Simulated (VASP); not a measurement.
# CsH (Pm-3m) in VASP: notebook

Runs on CsH. Level: LDA. Tasks: single point.

Everything below comes from runs of VASP 6.6.1. Logs are shortened: lines on timing, memory, paths and dates and some standing lists are left out, and cuts for length are marked.

## (1) The structure

It takes space group Pm-3m (No. 221, cubic). The conventional cell has a = 3.630 Å, b = 3.630 Å, c = 3.630 Å, α = 90.00°, β = 90.00°, γ = 90.00°. Cs (site symmetry m-3m) is surrounded by 8 H at 3.14 Å. H (site symmetry m-3m) has 8 Cs at 3.14 Å as nearest neighbours.

The cell comes from a database or a generator and needn't be the stable form of this composition.

## (2) Single point, LDA

INCAR

```
SYSTEM = CsH
PREC = Accurate
ENCUT = 520
EDIFF = 1E-6
ISMEAR = 0
SIGMA = 0.01
LREAL = .FALSE.
LASPH = .TRUE.
NELM = 100
ALGO = Normal
ISIF = 2
LWAVE = .FALSE.
LCHARG = .TRUE.
LELF = .TRUE.
LVHAR = .TRUE.
NBANDS = 12
```

KPOINTS

```
regular mesh
0
G
  8 8 8
  0 0 0
```

POSCAR

```
CsH
1.0
    3.6300021680      0.0000000000      0.0000000000
    0.0000000000      3.6300021680      0.0000000000
    0.0000000000      0.0000000000      3.6300021680
Cs H
1 1
Direct
    0.0000000000      0.0000000000      0.0000000000
    0.5000000000      0.5000000000      0.5000000000
```

Potentials or basis: VASP PAW LDA potentials, release 64 (Cs_sv, H).

Command:

```sh
cat potpaw_LDA.64/Cs_sv/POTCAR potpaw_LDA.64/H/POTCAR > POTCAR
mpirun -np 1 vasp_std > vasp.out
```

OUTCAR:

```text
SYSTEM = CsH
   PREC = Accurate
   ENCUT = 520
   EDIFF = 1E-6
   ISMEAR = 0
   LREAL = .FALSE.
   LASPH = .TRUE.
   NELM = 100
   ISIF = 2

 ion  position               nearest neighbor table
   1  0.000  0.000  0.000-
   2  0.500  0.500  0.500-

  LATTYP: Found a simple cubic cell.
 ALAT       =     3.6300021680

  Lattice vectors:

 A1 = (   3.6300021680,   0.0000000000,   0.0000000000)
 A2 = (   0.0000000000,   3.6300021680,   0.0000000000)
 A3 = (   0.0000000000,   0.0000000000,   3.6300021680)

Analysis of symmetry for initial positions (statically):
=====================================================================
 Subroutine PRICEL returns:
 Original cell was already a primitive cell.

 Routine SETGRP: Setting up the symmetry group for a
 simple cubic supercell.

 Subroutine GETGRP returns: Found 48 space group operations
 (whereof 48 operations were pure point group operations)
 out of a pool of 48 trial point group operations.

The static configuration has the point symmetry O_h .

Analysis of symmetry for dynamics (positions and initial velocities):
=====================================================================
 Subroutine PRICEL returns:
 Original cell was already a primitive cell.

 Routine SETGRP: Setting up the symmetry group for a
 simple cubic supercell.

 Subroutine GETGRP returns: Found 48 space group operations
 (whereof 48 operations were pure point group operations)
 out of a pool of 48 trial point group operations.

The dynamic configuration has the point symmetry O_h .

 Subroutine INISYM returns: Found 48 space group operations
 (whereof 48 operations are pure point group operations),
 and found     1 'primitive' translations

----------------------------------------------------------------------------------------

                                     Primitive cell

  volume of cell :      47.8322

  direct lattice vectors                    reciprocal lattice vectors
     3.630002168  0.000000000  0.000000000     0.275481929  0.000000000  0.000000000
     0.000000000  3.630002168  0.000000000     0.000000000  0.275481929  0.000000000
     0.000000000  0.000000000  3.630002168     0.000000000  0.000000000  0.275481929

  length of vectors
     3.630002168  3.630002168  3.630002168     0.275481929  0.275481929  0.275481929

  position of ions in fractional coordinates (direct lattice)
     0.000000000  0.000000000  0.000000000
     0.500000000  0.500000000  0.500000000

  ion indices of the primitive-cell ions
   primitive index   ion index
                 1           1
                 2           2

----------------------------------------------------------------------------------------

 KPOINTS: regular mesh

Automatic generation of k-mesh.
 Grid dimensions read from file:
 generate k-points for:    8    8    8

 Generating k-lattice:

  Cartesian coordinates                     Fractional coordinates (reciprocal lattice)
     0.034435241  0.000000000  0.000000000     0.125000000  0.000000000  0.000000000
     0.000000000  0.034435241  0.000000000     0.000000000  0.125000000  0.000000000
     0.000000000  0.000000000  0.034435241     0.000000000  0.000000000  0.125000000

  Length of vectors
     0.034435241  0.034435241  0.034435241

  Shift w.r.t. Gamma in fractional coordinates (k-lattice)
     0.000000000  0.000000000  0.000000000

 Subroutine IBZKPT returns following result:
 ===========================================

 Found     35 irreducible k-points:

 Following reciprocal coordinates:
            Coordinates               Weight
  0.000000  0.000000  0.000000      1.000000
  0.125000  0.000000  0.000000      6.000000
  0.250000  0.000000  0.000000      6.000000
  0.375000  0.000000  0.000000      6.000000
  0.500000  0.000000  0.000000      3.000000
  0.125000  0.125000  0.000000     12.000000
[... 16 lines left out ...]
  0.375000  0.375000  0.125000     24.000000
  0.500000  0.375000  0.125000     24.000000
 [... further k-points ...]
   k-points           NKPTS =     35   k-points in BZ     NKDIM =     35   number of bands    NBANDS=     12
   number of dos      NEDOS =    301   number of ions     NIONS =      2
   total plane-waves  NPLWV =  21952
   dimension x,y,z NGX =    28 NGY =   28 NGZ =   28
   dimension x,y,z NGXF=    56 NGYF=   56 NGZF=   56
   ions per type =               1   1
   NGX,Y,Z   is equivalent  to a cutoff of  12.82, 12.82, 12.82 a.u.
   NGXF,Y,Z  is equivalent  to a cutoff of  25.65, 25.65, 25.65 a.u.
 SYSTEM =  CsH
   PREC   = accura    normal or accurate (medium, high low for compatibility)
   ISTART =      0    job   : 0-new  1-cont  2-samecut
   ICHARG =      2    charge: 1-file 2-atom 10-const
   ISPIN  =      1    spin polarized calculation?
   LNONCOLLINEAR =      F non collinear calculations
   LSORBIT =      F    spin-orbit coupling
   LASPH  =      T    aspherical Exc in radial PAW
   ENCUT  =  520.0 eV  38.22 Ry    6.18 a.u.   6.75  6.75  6.75*2*pi/ulx,y,z
   NELM   =    100;   NELMIN=  2; NELMDL= -5     # of ELM steps
   EDIFF  = 0.1E-05   stopping-criterion for ELM
   LREAL  =      F    real-space projection
   EDIFFG = 0.1E-04   stopping-criterion for IOM
   NSW    =      0    number of steps for IOM
   IBRION =     -1    ionic relax: 0-MD 1-quasi-New 2-CG
   NFREE  =      0    steps in history (QN), initial steepest desc. (CG)
   ISIF   =      2    stress and relaxation
   ISYM   =      2    0-nonsym 1-usesym 2-fastsym
   POTIM  = 0.5000    time-step for ionic-motion
   TEBEG  =    0.0;   TEEND  =   0.0 temperature during run
   PSTRESS=    0.0 pullay stress
   NELECT =      10.0000    total number of electrons
   NUPDOWN=      -1.0000    fix difference up-down
   EMIN   =  10.00;   EMAX   =-10.00  energy-range for DOS
   EFERMI =   0.00;   METHOD = LEGACY
   ISMEAR =     0;   SIGMA  =   0.01  broadening in eV -4-tet -1-fermi 0-gaus
   EFERMI_NEDOS =   21; number of points for ismear=-14 and -15
   IALGO  =     38    algorithm
   IMIX   =      4    mixing-type and parameters
     AMIX     =   0.40;   BMIX     =  1.00
     AMIX_MAG =   1.60;   BMIX_MAG =  1.00
  volume/ion in A,a.u.               =      23.92       161.39
  Fermi-wavevector in a.u.,A,eV,Ry     =   0.971631  1.836116 12.844804  0.944066
  Thomas-Fermi vector in A             =   2.101864
   LORBIT       =      0    0 simple, 1 ext, 2 COOP (PROOUT), +10 PAW based schemes
   GGA     = CA    functional components
   LHFCALC =     F    Hartree Fock is set to
   AEXX    =    0.0000 exact exchange contribution
   IVDW    =     0    specifies the selected vdW correction
   LEPSILON=     F    determine dielectric tensor
   LRPA    =     F    only Hartree local field effects (RPA)
 non-spin polarized calculation
 Gauss-broadening in eV      SIGMA  =   0.01
  energy-cutoff  :      520.00
  volume of cell :       47.83
 maximum number of plane-waves:      1328
 NGX is ok and might be reduce to    28
   NGX = 13   NGY = 13   NGZ = 13

 number of electron      10.0000000 magnetization

 Free energy of the ion-electron system (eV)
  ---------------------------------------------------
  ext. energy  EPLUGINS =         0.00000000
  ---------------------------------------------------
  free energy    TOTEN  =        -4.95106981 eV

  energy without entropy =       -4.95106981  energy(sigma->0) =       -4.95106981

 E-fermi :   1.3335     XC(G=0):  -8.7776

 val. band max:        1.2763004873   @ k =   0.5000   0.5000   0.5000
 cond. band min:       3.6245347650   @ k =   0.5000   0.5000   0.5000
 fundamental gap:      2.3482342777
 Fermi energy:         1.3335353757

 k-point     1 :       0.0000    0.0000    0.0000
  band No.  band energies     occupation
      1     -20.5287      2.00000
      2      -6.2439      2.00000
      3      -6.2439      2.00000
      4      -6.2439      2.00000
      5      -0.9196      2.00000
      6       4.3491      0.00000
      7       4.3491      0.00000
      8       9.5769      0.00000
      9      11.5841      0.00000
     10      11.5841      0.00000
     11      11.5841      0.00000
     12      12.4144      0.00000

 k-point     2 :       0.1250    0.0000    0.0000
  band No.  band energies     occupation
      1     -20.4919      2.00000
      2      -6.6631      2.00000
      3      -6.2103      2.00000
      4      -6.2103      2.00000
      5      -0.6010      2.00000
      6       4.4579      0.00000
      7       4.7895      0.00000
      8       8.9616      0.00000
      9      10.2363      0.00000
     10      10.2363      0.00000
     11      11.6561      0.00000
     12      12.9750      0.00000

 k-point     3 :       0.2500    0.0000    0.0000
  band No.  band energies     occupation
      1     -20.4006      2.00000
      2      -7.5018      2.00000
      3      -6.1271      2.00000
      4      -6.1271      2.00000
      5       0.0820      2.00000
      6       4.7507      0.00000
      7       5.1862      0.00000
      8       8.8140      0.00000
      9       8.8140      0.00000
     10       8.9408      0.00000
     11      11.8415      0.00000
     12      12.9583      0.00000

 k-point     4 :       0.3750    0.0000    0.0000
  band No.  band energies     occupation
      1     -20.3057      2.00000
      2      -8.1963      2.00000
      3      -6.0410      2.00000
      4      -6.0410      2.00000
      5       0.8289      2.00000
      6       4.4607      0.00000
      7       5.1040      0.00000
      8       7.8716      0.00000
      9       7.8716      0.00000
     10      10.9953      0.00000
     11      11.5914      0.00000
     12      12.0469      0.00000

 k-point     5 :       0.5000    0.0000    0.0000
  band No.  band energies     occupation
      1     -20.2652      2.00000
      2      -8.4566      2.00000
      3      -6.0043      2.00000
      4      -6.0043      2.00000
      5       1.2429      2.00000
      6       3.9339      0.00000
      7       5.2767      0.00000
      8       7.5429      0.00000
      9       7.5429      0.00000
     10      11.0800      0.00000
     11      12.1393      0.00000
     12      13.2041      0.00000
[... 228 lines left out ...]
      1     -20.1491      2.00000
      2      -7.9256      2.00000
      3      -7.1123      2.00000
      4      -6.2756      2.00000
      5       0.5023      2.00000
      6       5.3822      0.00000
      7       6.4421      0.00000
      8       7.1786      0.00000
      9       8.8500      0.00000
     10       9.0520      0.00000
     11      10.2183      0.00000
     12      13.0615      0.00000

 k-point    22 :       0.5000    0.2500    0.1250
  band No.  band energies     occupation
      1     -20.1100      2.00000
      2      -8.1727      2.00000
      3      -7.0537      2.00000
      4      -6.2340      2.00000
      5       0.4689      2.00000
      6       5.5433      0.00000
      7       5.9216      0.00000
      8       7.2587      0.00000
      9       8.7626      0.00000
     10       9.1476      0.00000
     11      10.8641      0.00000
     12      13.7649      0.00000

 k-point    23 :       0.3750    0.3750    0.1250
  band No.  band energies     occupation
      1     -20.0592      2.00000
      2      -7.7930      2.00000
      3      -7.7211      2.00000
      4      -6.1852      2.00000
      5       0.1624      2.00000
      6       5.5850      0.00000
      7       6.8543      0.00000
      8       6.8580      0.00000
      9       8.6392      0.00000
     10      10.0066      0.00000
     11      10.0636      0.00000
     12      12.9831      0.00000

 k-point    24 :       0.5000    0.3750    0.1250
  band No.  band energies     occupation
      1     -20.0210      2.00000
      2      -8.0009      2.00000
      3      -7.6846      2.00000
      4      -6.1466      2.00000
      5      -0.0016      2.00000
      6       6.0837      0.00000
      7       6.1326      0.00000
      8       7.2213      0.00000
      9       8.0931      0.00000
     10      10.1870      0.00000
     11      10.6809      0.00000
     12      13.3865      0.00000

 [... further k-points ...]

------------------------ aborting loop because EDIFF is reached ----------------------------------------

  FORCE on cell =-STRESS in cart. coord.  units (eV):
  Direction    XX          YY          ZZ          XY          YZ          ZX
  --------------------------------------------------------------------------------------
  -------------------------------------------------------------------------------------
  Total        0.0847261      0.0847261      0.0847261      0.0000000     -0.0000000     -0.0000000
  in kB        2.8379669      2.8379669      2.8379669      0.0000000     -0.0000000     -0.0000000
  external PRESSURE =       2.8379669 kB  Pullay stress =       0.0000000 kB

 VOLUME and BASIS-vectors are now :
 -----------------------------------------------------------------------------
  energy-cutoff  :      520.00
  volume of cell :       47.83
      direct lattice vectors                 reciprocal lattice vectors
     3.630002168  0.000000000  0.000000000     0.275481929  0.000000000  0.000000000
     0.000000000  3.630002168  0.000000000     0.000000000  0.275481929  0.000000000
     0.000000000  0.000000000  3.630002168     0.000000000  0.000000000  0.275481929

 POSITION                                       TOTAL-FORCE (eV/Angst)
 -----------------------------------------------------------------------------------
      0.00000      0.00000      0.00000         0.000000      0.000000      0.000000
      1.81500      1.81500      1.81500         0.000000      0.000000      0.000000
 -----------------------------------------------------------------------------------
    total drift:                                0.000000      0.000000     -0.000000

  FREE ENERGIE OF THE ION-ELECTRON SYSTEM (eV)
  ---------------------------------------------------
  free  energy   TOTEN  =        -4.9510698084 eV

  energy  without entropy=       -4.9510698084  energy(sigma->0) =       -4.95106981
```

Wall time 5.9 s (1 thread of Intel Xeon 6975P-C (Granite Rapids), shared host); peak memory 0.15 GiB.

Results:

| Quantity | Value |
| --- | --- |
| Free energy | -4.9511 eV |
| Pressure | 0.3 GPa |
| Band gap on the k mesh | 2.35 eV, direct |

Levels at points of the mesh, in eV from the valence-band top:
```tsv
k point	band 1	band 2	band 3	band 4	band 5	band 6	band 7	band 8	band 9	band 10
(0.00, 0.00, 0.00)	-21.80	-7.52	-7.52	-7.52	-2.20	3.07	3.07	8.30	10.31	10.31
(0.50, 0.00, 0.00)	-21.54	-9.73	-7.28	-7.28	-0.03	2.66	4.00	6.27	6.27	9.80
(0.50, 0.50, 0.00)	-21.29	-9.25	-9.25	-7.07	-1.63	4.53	6.85	7.37	7.37	7.40
(0.50, 0.50, 0.50)	-21.05	-8.90	-8.90	-8.90	0.00	2.35	2.35	2.35	13.11	13.11
```

Caveat: spin-orbit coupling is left out, which moves the levels of the heavy elements.

## (3) Single point, LDA

INCAR

```
PREC = Accurate
ENCUT = 520
EDIFF = 1E-6
ISMEAR = 0
SIGMA = 0.01
LREAL = False
LASPH = True
NELM = 100
ALGO = Normal
ISIF = 2
LWAVE = False
LCHARG = False
NBANDS = 12
```

KPOINTS

```
regular mesh
0
Gamma
  8 8 8
```

POSCAR is that of step 2.

Potentials or basis: VASP PAW LDA potentials, release 64 (Cs_sv, H).

Command:

```sh
cat potpaw_LDA.64/Cs_sv/POTCAR potpaw_LDA.64/H/POTCAR > POTCAR
mpirun -np 1 vasp_std > vasp.out
```

It took 5.5 s on 1 thread of Intel Xeon 6975P-C (Granite Rapids), shared host; peak memory 0.15 GiB.

The run converged. Its results:

```
Free energy            : -4.9511 eV
Pressure               : 0.3 GPa
Band gap on the k mesh : 2.35 eV, direct
```

Levels at points of the mesh, in eV from the valence-band top:
| k point | band 3 | band 4 | band 5 | band 6 | band 7 | band 8 |
| --- | --- | --- | --- | --- | --- | --- |
| (0.00, 0.00, 0.00) | -7.52 | -7.52 | -2.20 | 3.07 | 3.07 | 8.30 |
| (0.50, 0.00, 0.00) | -7.28 | -7.28 | -0.03 | 2.66 | 4.00 | 6.27 |
| (0.50, 0.50, 0.00) | -9.25 | -7.07 | -1.63 | 4.53 | 6.85 | 7.37 |
| (0.50, 0.50, 0.50) | -8.90 | -8.90 | 0.00 | 2.35 | 2.35 | 2.35 |

Caveat: spin-orbit coupling is left out, which moves the levels of the heavy elements.
